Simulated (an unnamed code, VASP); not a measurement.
# Cross-check of CaO (Lime) between VASP and the unnamed code

Aim: how closely do two programs agree when they are given the same cell, functional and k mesh? The cell is taken from a series of runs on this material, whose earlier steps may have relaxed, scaled, displaced or heated it; both programs get it as it stands.

Method: plane waves, with VASP 6.6.1 beside it; B3LYP, in the unnamed code.

### 1. Starting point

It takes space group Fm-3m (No. 225, cubic). The conventional cell has a = 4.813 Å, b = 4.813 Å, c = 4.813 Å, α = 90.00°, β = 90.00°, γ = 90.00°. Ca has 6 O at 2.41 Å nearest. Nearest to O lie 6 Ca at 2.41 Å. Farther neighbours and most contacts between anions are not listed.

### 2. The unnamed code: single point, B3LYP

The unnamed code runs on its default PAW (the set named soft_2) files.

A single point takes one fixed geometry, so differences don't come from the geometry; what else differs is listed under the comparison.

The input, input.yaml:

```yaml
crystal:
  lattice:
    - [0.0, 2.4065, 2.4065]
    - [2.4065, 0.0, 2.4065]
    - [2.4065, 2.4065, 0.0]
  atoms:
    - { symbol: Ca, position: [0.0, 0.0, 0.0] }
    - { symbol: O, position: [0.5, 0.5, 0.5] }
kpoints:
  mp_grid: { grid: [6, 6, 6] }
  band_path:
    path:
      - [0.0, 0.0, 0.0]
      - [0.5, 0.0, 0.5]
      - [0.625, 0.25, 0.625]
      - [0.375, 0.375, 0.75]
      - [0.5, 0.5, 0.5]
      - [0.5, 0.25, 0.75]
    npoints: 1
hamiltonian:
  xc: b3lyp
scf:
  occupations: { method: gaussian, width: 0.02 }
  n_extra_bands: 5
output:
  eigenvalues: true
  populations: true
```

The run is started by

```bash
dft run input.yaml --threads 8 --pin off --max-ram 16384MiB --backend cpu --events-out ev --progress --plain --runs-dir out
```

Numbers of over 12 decimals in the logs are rounded to 6 here.

Log:

```text
scf.n_extra_bands = 5 over 8 filled bands (N_el = 16.0): the run solves 13 bands
Engine: dft, aarch64-unknown-linux-gnu
Pseudopotentials: kind: paw
Pseudopotential: Ca, paw, valence charge 10, recommended cutoff 420 eV (normal), Ca.paw
Pseudopotential: O, paw, valence charge 6, recommended cutoff 420 eV (normal), O.paw
Functional definition: B3LYP
  parameter a0 = 0.2
  parameter ax = 0.72
  parameter ac = 0.81
  exchange = (1 - a0 - ax)*slater_x + ax*b88_x + a0*exact_x
  correlation = (1 - ac)*vwn_rpa_c + ac*lyp_c
Crystal: 2 atoms, lattice volume = 27.873 Å³
Basis set: ecut = 420 eV, 537 PW (Γ), exchange–correlation on 48×48×48 points (8 copies of the dense FFT grid, shifted against one another)
Bands: 13, of which v1, the nominal top of the filled ones, is band 8 counted from 1 (7 counted from 0)
Symmetry: 48 space group operations
Space group: Fm-3m (ITA 225), of the structure as read, at distance tolerance 3.0e-5 Å
k-points: 16 of 216
Non-local potential: Ca, projectors of the file, l = 0: 3, l = 1: 2, l = 2: 2
Non-local potential: O, projectors of the file, l = 0: 2, l = 1: 2, l = 2: 1
PAW form: soft (Blöchl's): semilocal exchange-correlation on the pseudo side does not see the compensation charge
PAW frozen core: Ca, regenerated for the run's functional, and the local potential with it (the file was generated under x = pbe(κ = 0.804, μ = 0.219515), c = pbe(β = 0.066725))
PAW frozen core: O, regenerated for the run's functional, and the local potential with it (the file was generated under x = pbe(κ = 0.804, μ = 0.219515), c = pbe(β = 0.066725))
PAW one-centre angular grid: Ca, 110 points (default); XC on 64 Gauss nodes
PAW one-centre angular grid: O, 110 points (default); XC on 64 Gauss nodes
Initial density: superposition of atomic densities (neutral atoms: chi_scale 0, normalization atom), corrected by the library's trained network
Initial wavefunctions: pseudopotential atomic-orbital guess
Functional: x = 0.1 slater + 0.9 b88, c = 0.19 vwn_rpa + 0.81 lyp, warm-up for x = 0.08 slater + 0.72 b88 + 0.2 exact, c = 0.19 vwn_rpa + 0.81 lyp
SCF iter   1: F=—  HF=-2394.805002 eV  |F-HF|=—  |Δ(HF+E_count)|=         —  Δρ=1.57e-2  dr2=5.18e-2  ethr=1.77e-3  ⟨swp⟩=8.9  Hψ=1073  notcnv=0
preconditioner: auto → none  [insulator: Δε(μ)=3.954 eV  Ē_g=18.575 eV  σ=0.020 eV  W_gap=1.00  n_scr=8 (ndim 8)  ℏωp=26.3 eV  f_vac=0.000  D(μ)=0.00/eV (n_scr^D=0)]
iter 2 solved again at ethr=5.02e-6 eV; its pass at ethr=3.24e-4 eV (dr2=8.04e-4 eV) is discarded
SCF iter   2: F=-2394.792460 eV  HF=-2394.792836 eV  |F-HF|=3.76e-4  |Δ(HF+E_count)|=   1.22e-2  Δρ=2.03e-3  dr2=7.44e-4  ethr=5.02e-6  ⟨swp⟩=3.8  Hψ=1001  notcnv=0  defer=1
SCF 1 stopped early in 2 iterations: F = -2394.792460 eV  dr2 = 7.44e-4
  greatest PAW one-centre occupation: 0.996 electrons in one spin orbital (limit 2), on the Ca atom at site 0 (counted from 0), in its partial waves of l = 0
Initial density: handed on by an earlier stage of this run
Initial wavefunctions: those handed on with the density
Functional: x = 0.08 slater + 0.72 b88 + 0.2 exact, c = 0.19 vwn_rpa + 0.81 lyp
Frozen-core exchange: fock
SCF iter   1: F=—  HF=-2396.160396 eV  |F-HF|=—  |Δ(HF+E_count)|=         —  Δρ=9.35e-3  dr2=3.95e-2  ethr=4.65e-5  ⟨swp⟩=5.1  Hψ=827  notcnv=0
preconditioner: auto → none  [insulator: Δε(μ)=5.898 eV  Ē_g=21.459 eV  σ=0.020 eV  W_gap=1.00  n_scr=8 (ndim 8)  ℏωp=26.3 eV  f_vac=0.000  D(μ)=0.00/eV (n_scr^D=0)]
SCF iter   2: F=—  HF=-2396.152608 eV  |F-HF|=—  |Δ(HF+E_count)|=   7.79e-3  Δρ=9.26e-3  dr2=1.73e-2  ethr=4.65e-5  ⟨swp⟩=4.2  Hψ=687  notcnv=0
SCF iter   3: F=—  HF=-2396.148841 eV  |F-HF|=—  |Δ(HF+E_count)|=   3.77e-3  Δρ=2.16e-3  dr2=1.27e-3  ethr=4.65e-5  ⟨swp⟩=3.9  Hψ=544  notcnv=0
SCF iter   4: F=—  HF=-2396.152925 eV  |F-HF|=—  |Δ(HF+E_count)|=   4.08e-3  Δρ=7.43e-4  dr2=2.52e-4  ethr=4.64e-6  ⟨swp⟩=3.9  Hψ=539  notcnv=0
SCF iter   5: F=-2396.152843 eV  HF=-2396.152846 eV  |F-HF|=2.51e-6  |Δ(HF+E_count)|=   7.90e-5  Δρ=8.28e-5  dr2=4.11e-6  ethr=1.44e-6  ⟨swp⟩=2.9  Hψ=368  notcnv=0
SCF 2 stopped early in 5 iterations: F = -2396.152843 eV  dr2 = 4.11e-6
  greatest PAW one-centre occupation: 0.997 electrons in one spin orbital (limit 2), on the Ca atom at site 0 (counted from 0), in its partial waves of l = 0
hybrid outer 1: dexx = +4.845e-3 eV, tail = 1.53e-5 eV
Frozen-core exchange: fock
SCF iter   1: F=—  HF=-2396.152947 eV  |F-HF|=—  |Δ(HF+E_count)|=         —  Δρ=6.72e-5  dr2=6.07e-7  ethr=4.79e-7  ⟨swp⟩=4.4  Hψ=561  notcnv=0
preconditioner: auto → none  [insulator: Δε(μ)=5.670 eV  Ē_g=21.365 eV  σ=0.020 eV  W_gap=1.00  n_scr=8 (ndim 8)  ℏωp=26.3 eV  f_vac=0.000  D(μ)=0.00/eV (n_scr^D=0)]
iter 2 solved again at ethr=5.70e-11 eV; its pass at ethr=3.40e-9 eV (dr2=9.11e-9 eV) is discarded
SCF iter   2: F=-2396.152946 eV  HF=-2396.152946 eV  |F-HF|=7.42e-9  |Δ(HF+E_count)|=   5.45e-8  Δρ=1.06e-5  dr2=5.45e-8  ethr=5.70e-11  ⟨swp⟩=2.9  Hψ=858  notcnv=0
SCF 3 converged in 2 iterations: F = -2396.152946 eV  dr2 = 5.45e-8
hybrid outer 2: dexx = +5.436e-7 eV, tail = 1.13e-7 eV, Δε = 1.06e-3 eV (about 1.06e-4 eV left of the loop's levels)
NSCF: frozen V_eff on 6 k-points
hybrid SCF converged: 2 outer / 7 inner (+2 warm-up), last move |dexx| = 5.44e-7 eV, tail = 1.13e-7 eV
Stability not checked: this state was not tested for a lower state beside it, because the functional holds exact exchange (a hybrid, or Hartree-Fock), whose exchange loop this test does not read (fock_operator; see scf.lower_state_search)
Free energy (F): -2396.152947 eV
Frozen-core exchange: fock
Harris-Foulkes:  -2396.152947 eV  (|F-HF|=7.42e-9)
Internal energy: -2396.152947 eV  (E = F + TS)
E sigma→0 (E₀):  -2396.152947 eV
Fermi energy:    9.441473 eV
--- Per-component energies (eV) ---
  E_band       = -131.172566
  E_kinetic    = 457.270025
  E_local      = -896.796500  (includes V_loc(G=0)·N_el)
  E_nonlocal   = 112.388399
  E_hartree    = 298.173512
  E_xc         = -174.578575
  E_vxc        = -218.461136  (∫ρ·V_xc dr)
  E_exx        = -44.026339  (= α·E_x^exact, valence–valence)
  E_paw        = -1020.115074  (= ΣΔE_a)
  E_vpaw       = -93.871244  (= ΣTr[D̂ρ^β])
  E_aug_tail   = 0.002480  (compensation charges beyond the density's cutoff)
  E_ewald      = -1128.379897
  E_core_change = -0.090978  (= ΣΔE_core)
  E_smearing   = -0.000000  (= −TS)
  E_closure    = -0.000000  (closes the sum)
  Σ components = -2396.152947   (vs F -2396.152947, Δ=-4.55e-13)
--- Band table (eV; the first three rows and the last of 16) ---
  k-point 0: bands = [... 4 lower, -10.0260, 6.6066, 6.6066, 6.6066, 13.3245, 14.9641, 14.9641, 14.9641, ... 1 higher]
  k-point 1: bands = [... 4 lower, -9.6279, 5.7474, 6.2510, 6.2510, 14.4538, 14.9395, 15.4487, 15.4487, ... 1 higher]
  k-point 2: bands = [... 4 lower, -9.0013, 4.4312, 5.6350, 5.6350, 15.2958, 16.4595, 16.5736, 16.5736, ... 1 higher]
  k-point 15: bands = [... 4 lower, -9.4528, 5.3238, 5.4764, 5.7658, 13.7031, 16.5041, 17.1899, 18.5045, ... 1 higher]
--- Löwdin populations: 2 sites ---
  site symbol       q [e]
     0     Ca      8.3366
     1      O      7.3843
  spilling = 0.017440 (of n_electrons = 16.000000)
```

Run time: 4.7 s. Hardware: 8 threads of Arm Neoverse V1, shared host; peak memory 0.72 GiB.

The column dr2 measures how far the density is from self-consistency, as an energy; F and HF (Harris–Foulkes) agree once it is small.

### 3. VASP: single point, B3LYP

The same cell, functional (in two slightly different forms), mesh and smearing now go to VASP, with its own data sets.

Lines of VASP's logs that name or quote its potential files are left out.

The run reads the wave functions of an earlier VASP run, which isn't shown here.

The input, INCAR:

```
SYSTEM = CaO
PREC = Accurate
ENCUT = 520
EDIFF = 1E-06
NELM = 100
ISMEAR = 0
SIGMA = 0.02
LREAL = .FALSE.
ALGO = Normal
LHFCALC = .TRUE.
AEXX = 0.2
GGA = B3
AGGAX = 0.72
AGGAC = 0.81
ALDAC = 0.19
LASPH = .TRUE.
NBANDS = 14
PRECFOCK = Fast
LORBIT = 11
LWAVE = .FALSE.
LCHARG = .FALSE.
KPAR = 8
ISIF = 2
```

The input, POSCAR:

```
CaO
1.0
    0.0000000000      2.4065000000      2.4065000000
    2.4065000000      0.0000000000      2.4065000000
    2.4065000000      2.4065000000      0.0000000000
Ca O
1 1
Direct
    0.0000000000      0.0000000000      0.0000000000
    0.5000000000      0.5000000000      0.5000000000
```

The input, KPOINTS:

```
Automatic mesh
0
Gamma
6 6 6
0 0 0
```

The projector-augmented-wave data sets are Ca_sv and O (PBE family, release 64).

The run is started by

```bash
mpirun -np 8 vasp_std
```

Log:

```text
[banner, memory and clock lines left out]
running    8 mpi-ranks, on    1 nodes
 distrk:  each k-point on    1 cores,    8 groups
 distr:  one band on    1 cores,    1 groups

 POSCAR found type information on POSCAR CaO
 POSCAR found :  2 types and       2 ions
|                                                                             |
|           W    W    AA    RRRRR   N    N  II  N    N   GGGG   !!!           |
|           W    W   A  A   R    R  NN   N  II  NN   N  G    G  !!!           |
|           W    W  A    A  R    R  N N  N  II  N N  N  G       !!!           |
|           W WW W  AAAAAA  RRRRR   N  N N  II  N  N N  G  GGG   !            |
|           WW  WW  A    A  R   R   N   NN  II  N   NN  G    G                |
|           W    W  A    A  R    R  N    N  II  N    N   GGGG   !!!           |
|                                                                             |
|     For optimal performance we recommend to set                             |
|       NCORE = 2 up to number-of-cores-per-socket                            |
|     NCORE specifies how many cores store one orbital (NPAR=cpu/NCORE).      |
|     This setting can greatly improve the performance of VASP for DFT.       |
|     The default, NCORE=1 might be grossly inefficient on modern             |
|     multi-core architectures or massively parallel machines. Do your        |
|     Unfortunately you need to use the default for GW and RPA                |
|     calculations (for HF NCORE is supported but not extensively tested      |
|     yet).                                                                   |
|                                                                             |

|                                                                             |
|               ----> ADVICE to this user running VASP <----                  |
|                                                                             |
|     You enforced a specific xc type in the INCAR file but a different       |
|     [... a line on the potential file left out ...]
|     I HOPE YOU KNOW WHAT YOU ARE DOING!                                     |
|                                                                             |

 LDA part: xc-table for (Slater(with rela. corr.)+VWN3), standard interpolation
 found WAVECAR, reading the header
 POSCAR, INCAR and KPOINTS ok, starting setup
 FFT: planning ... GRIDC
 FFT: planning ... GRID_SOFT
 FFT: planning ... GRID
 reading WAVECAR
 the WAVECAR file was read successfully
 initial charge from wavefunction
 entering main loop
       N       E                     dE             d eps       ncg     rms          rms(c)
DAV:   1    -0.146159336752E+02   -0.14616E+02   -0.10268E-01   552   0.591E+00    0.100E+00
DAV:   2    -0.145863204744E+02    0.29613E-01   -0.67721E-02   502   0.286E+00    0.202E-01
DAV:   3    -0.145900963686E+02   -0.37759E-02   -0.13939E-02   524   0.100E+00    0.281E-01
DAV:   4    -0.145893265289E+02    0.76984E-03   -0.17261E-03   514   0.393E-01    0.109E-01
DAV:   5    -0.145893202328E+02    0.62961E-05   -0.55440E-04   478   0.178E-01    0.414E-02
DAV:   6    -0.145892884694E+02    0.31763E-04   -0.17482E-05   546   0.625E-02    0.253E-02
DAV:   7    -0.145892827648E+02    0.57046E-05   -0.11135E-05   526   0.343E-02    0.186E-02
DAV:   8    -0.145892818096E+02    0.95514E-06   -0.23523E-06   496   0.167E-02
   1 F= -.14589282E+02 E0= -.14589282E+02  d E =-.102102E-14
```

OUTCAR, selected parts (step 3):

```text
ion  position               nearest neighbor table
   1  0.000  0.000  0.000-   2 2.41   2 2.41   2 2.41   2 2.41   2 2.41   2 2.41
   2  0.500  0.500  0.500-   1 2.41   1 2.41   1 2.41   1 2.41   1 2.41   1 2.41

  LATTYP: Found a face centered cubic cell.
 ALAT       =     4.8130000000

 Subroutine GETGRP returns: Found 48 space group operations
 (whereof 48 operations were pure point group operations)

The static configuration has the point symmetry O_h .

 Found     16 irreducible k-points:

   k-points           NKPTS =     16   k-points in BZ     NKDIM =    216   number of bands    NBANDS=     14

   dimension x,y,z NGX =    28 NGY =   28 NGZ =   28
   dimension x,y,z NGXF=    56 NGYF=   56 NGZF=   56

   ENCUT  =  520.0 eV  38.22 Ry    6.18 a.u.   6.33  6.33  6.33*2*pi/ulx,y,z

   NELECT =      16.0000    total number of electrons

 k-points in reciprocal lattice and weights: Automatic mesh
   0.00000000  0.00000000  0.00000000       0.005
   0.16666667  0.00000000  0.00000000       0.037
   0.33333333  0.00000000  0.00000000       0.037
   0.50000000  0.00000000  0.00000000       0.019
   0.16666667  0.16666667  0.00000000       0.028
   0.33333333  0.16666667  0.00000000       0.111
   0.50000000  0.16666667  0.00000000       0.111
  -0.33333333  0.16666667  0.00000000       0.111
  -0.16666667  0.16666667  0.00000000       0.056
[...]
-0.33333333  0.33333333  0.16666667       0.111
  -0.33333333  0.50000000  0.16666667       0.056

  exchange ACFDT corr.  =         0.00000000  see jH, gK, PRB 81, 115126

 average (electrostatic) potential at core
       1 -39.7505       2 -64.7071

 E-fermi :   1.3862

 k-point     1 :       0.0000    0.0000    0.0000
  band No.  band energies     occupation
    ...
      4     -18.1082      2.00000
      5     -15.3458      2.00000
      6       1.2847      2.00000
      7       1.2847      2.00000
      8       1.2847      2.00000
      9       8.0125      0.00000
     10       9.6349      0.00000
     11       9.6349      0.00000
     12       9.6349      0.00000
     13      11.1967      0.00000
    ...

 k-point     2 :       0.1667    0.0000    0.0000
  band No.  band energies     occupation
    ...
      4     -18.1209      2.00000
      5     -14.9421      2.00000
      6       0.4238      2.00000
      7       0.9259      2.00000
      8       0.9259      2.00000
      9       9.1392      0.00000
     10       9.6136      0.00000
     11      10.1219      0.00000
     12      10.1219      0.00000
     13      11.8580      0.00000
    ...

 k-point     3 :       0.3333    0.0000    0.0000
  band No.  band energies     occupation
    ...
      4     -18.1462      2.00000
      5     -14.3083      2.00000
      6      -0.8970      2.00000
      7       0.3055      2.00000
      8       0.3055      2.00000
      9       9.9730      0.00000
     10      11.1427      0.00000
     11      11.2508      0.00000
     12      11.2508      0.00000
     13      13.2466      0.00000
    ...

  Total        0.3413739      0.3413739      0.3413739      0.0000000     -0.0000000      0.0000000
  in kB       19.6224521     19.6224521     19.6224521      0.0000000     -0.0000000      0.0000000
  external PRESSURE =      19.6224521 kB  Pullay stress =       0.0000000 kB

  energy-cutoff  :      520.00
  volume of cell :       27.87
      direct lattice vectors                 reciprocal lattice vectors
     0.000000000  2.406500000  2.406500000    -0.207770621  0.207770621  0.207770621
     2.406500000  0.000000000  2.406500000     0.207770621 -0.207770621  0.207770621
     2.406500000  2.406500000  0.000000000     0.207770621  0.207770621 -0.207770621

 POSITION                                       TOTAL-FORCE (eV/Angst)
 -----------------------------------------------------------------------------------
      0.00000      0.00000      0.00000         0.000000      0.000000      0.000000
      2.40650      2.40650      2.40650         0.000000      0.000000      0.000000
 -----------------------------------------------------------------------------------
    total drift:                                0.000000      0.000000      0.000000

  FREE ENERGIE OF THE ION-ELECTRON SYSTEM (eV)
  ---------------------------------------------------
  free  energy   TOTEN  =       -14.5892818096 eV

  energy  without entropy=      -14.5892818096  energy(sigma->0) =      -14.58928181

 total charge
# of ion       s       p       d       tot
------------------------------------------
    1        2.036   5.883   0.266   8.184
    2        1.544   3.494   0.000   5.039
--------------------------------------------------
tot          3.580   9.377   0.266  13.223

[... 3 further parts left out ...]
```

The run ends at a pressure of 1.96 GPa.

### 4. Differences

Known differences besides the potentials themselves: exact exchange at q = 0 is treated differently, which shows on coarse meshes; VASP keeps PBE cores, the unnamed code makes them for the functional; the cutoff is 420 eV in the unnamed code and 520 eV in VASP; VASP's log shows a relativistic correction to its local exchange, the unnamed code's none; VASP takes a coarser grid for exact exchange (PRECFOCK = Fast). Total energies have different zeros and are not compared.

Both answers:

```csv
quantity,unnamed code,VASP,difference
gap on the k mesh (eV),5.670,5.657,+0.013
```

A gap on the mesh is an upper bound, since the band edges may lie between its points.

### 5. What came out

* difference in gap on the k mesh (single point, B3LYP): 0.013 eV

The difference in gap on the k mesh is 0.013 eV (single point, B3LYP), within the 0.08 eV picked in this series as the mark of a large difference. Such differences can come from data sets, numerical settings and the points named under the comparisons, not from the functional's error against experiment.

[Lines on the potential files, build, host, timing and source positions are cut from VASP's logs without a mark.]

[Logs are printed without paths, hosts, clocks, repeated set-up lines and the standing remarks that a program may print on its own settings, such as how far it seeks lower states.]

[Hosts, paths, dates, database ids (printed as entryN), source tags and the programs' standing remarks are cut or masked in the printed files.]

[VASP runs that did not converge can be left out without a line of their own.]
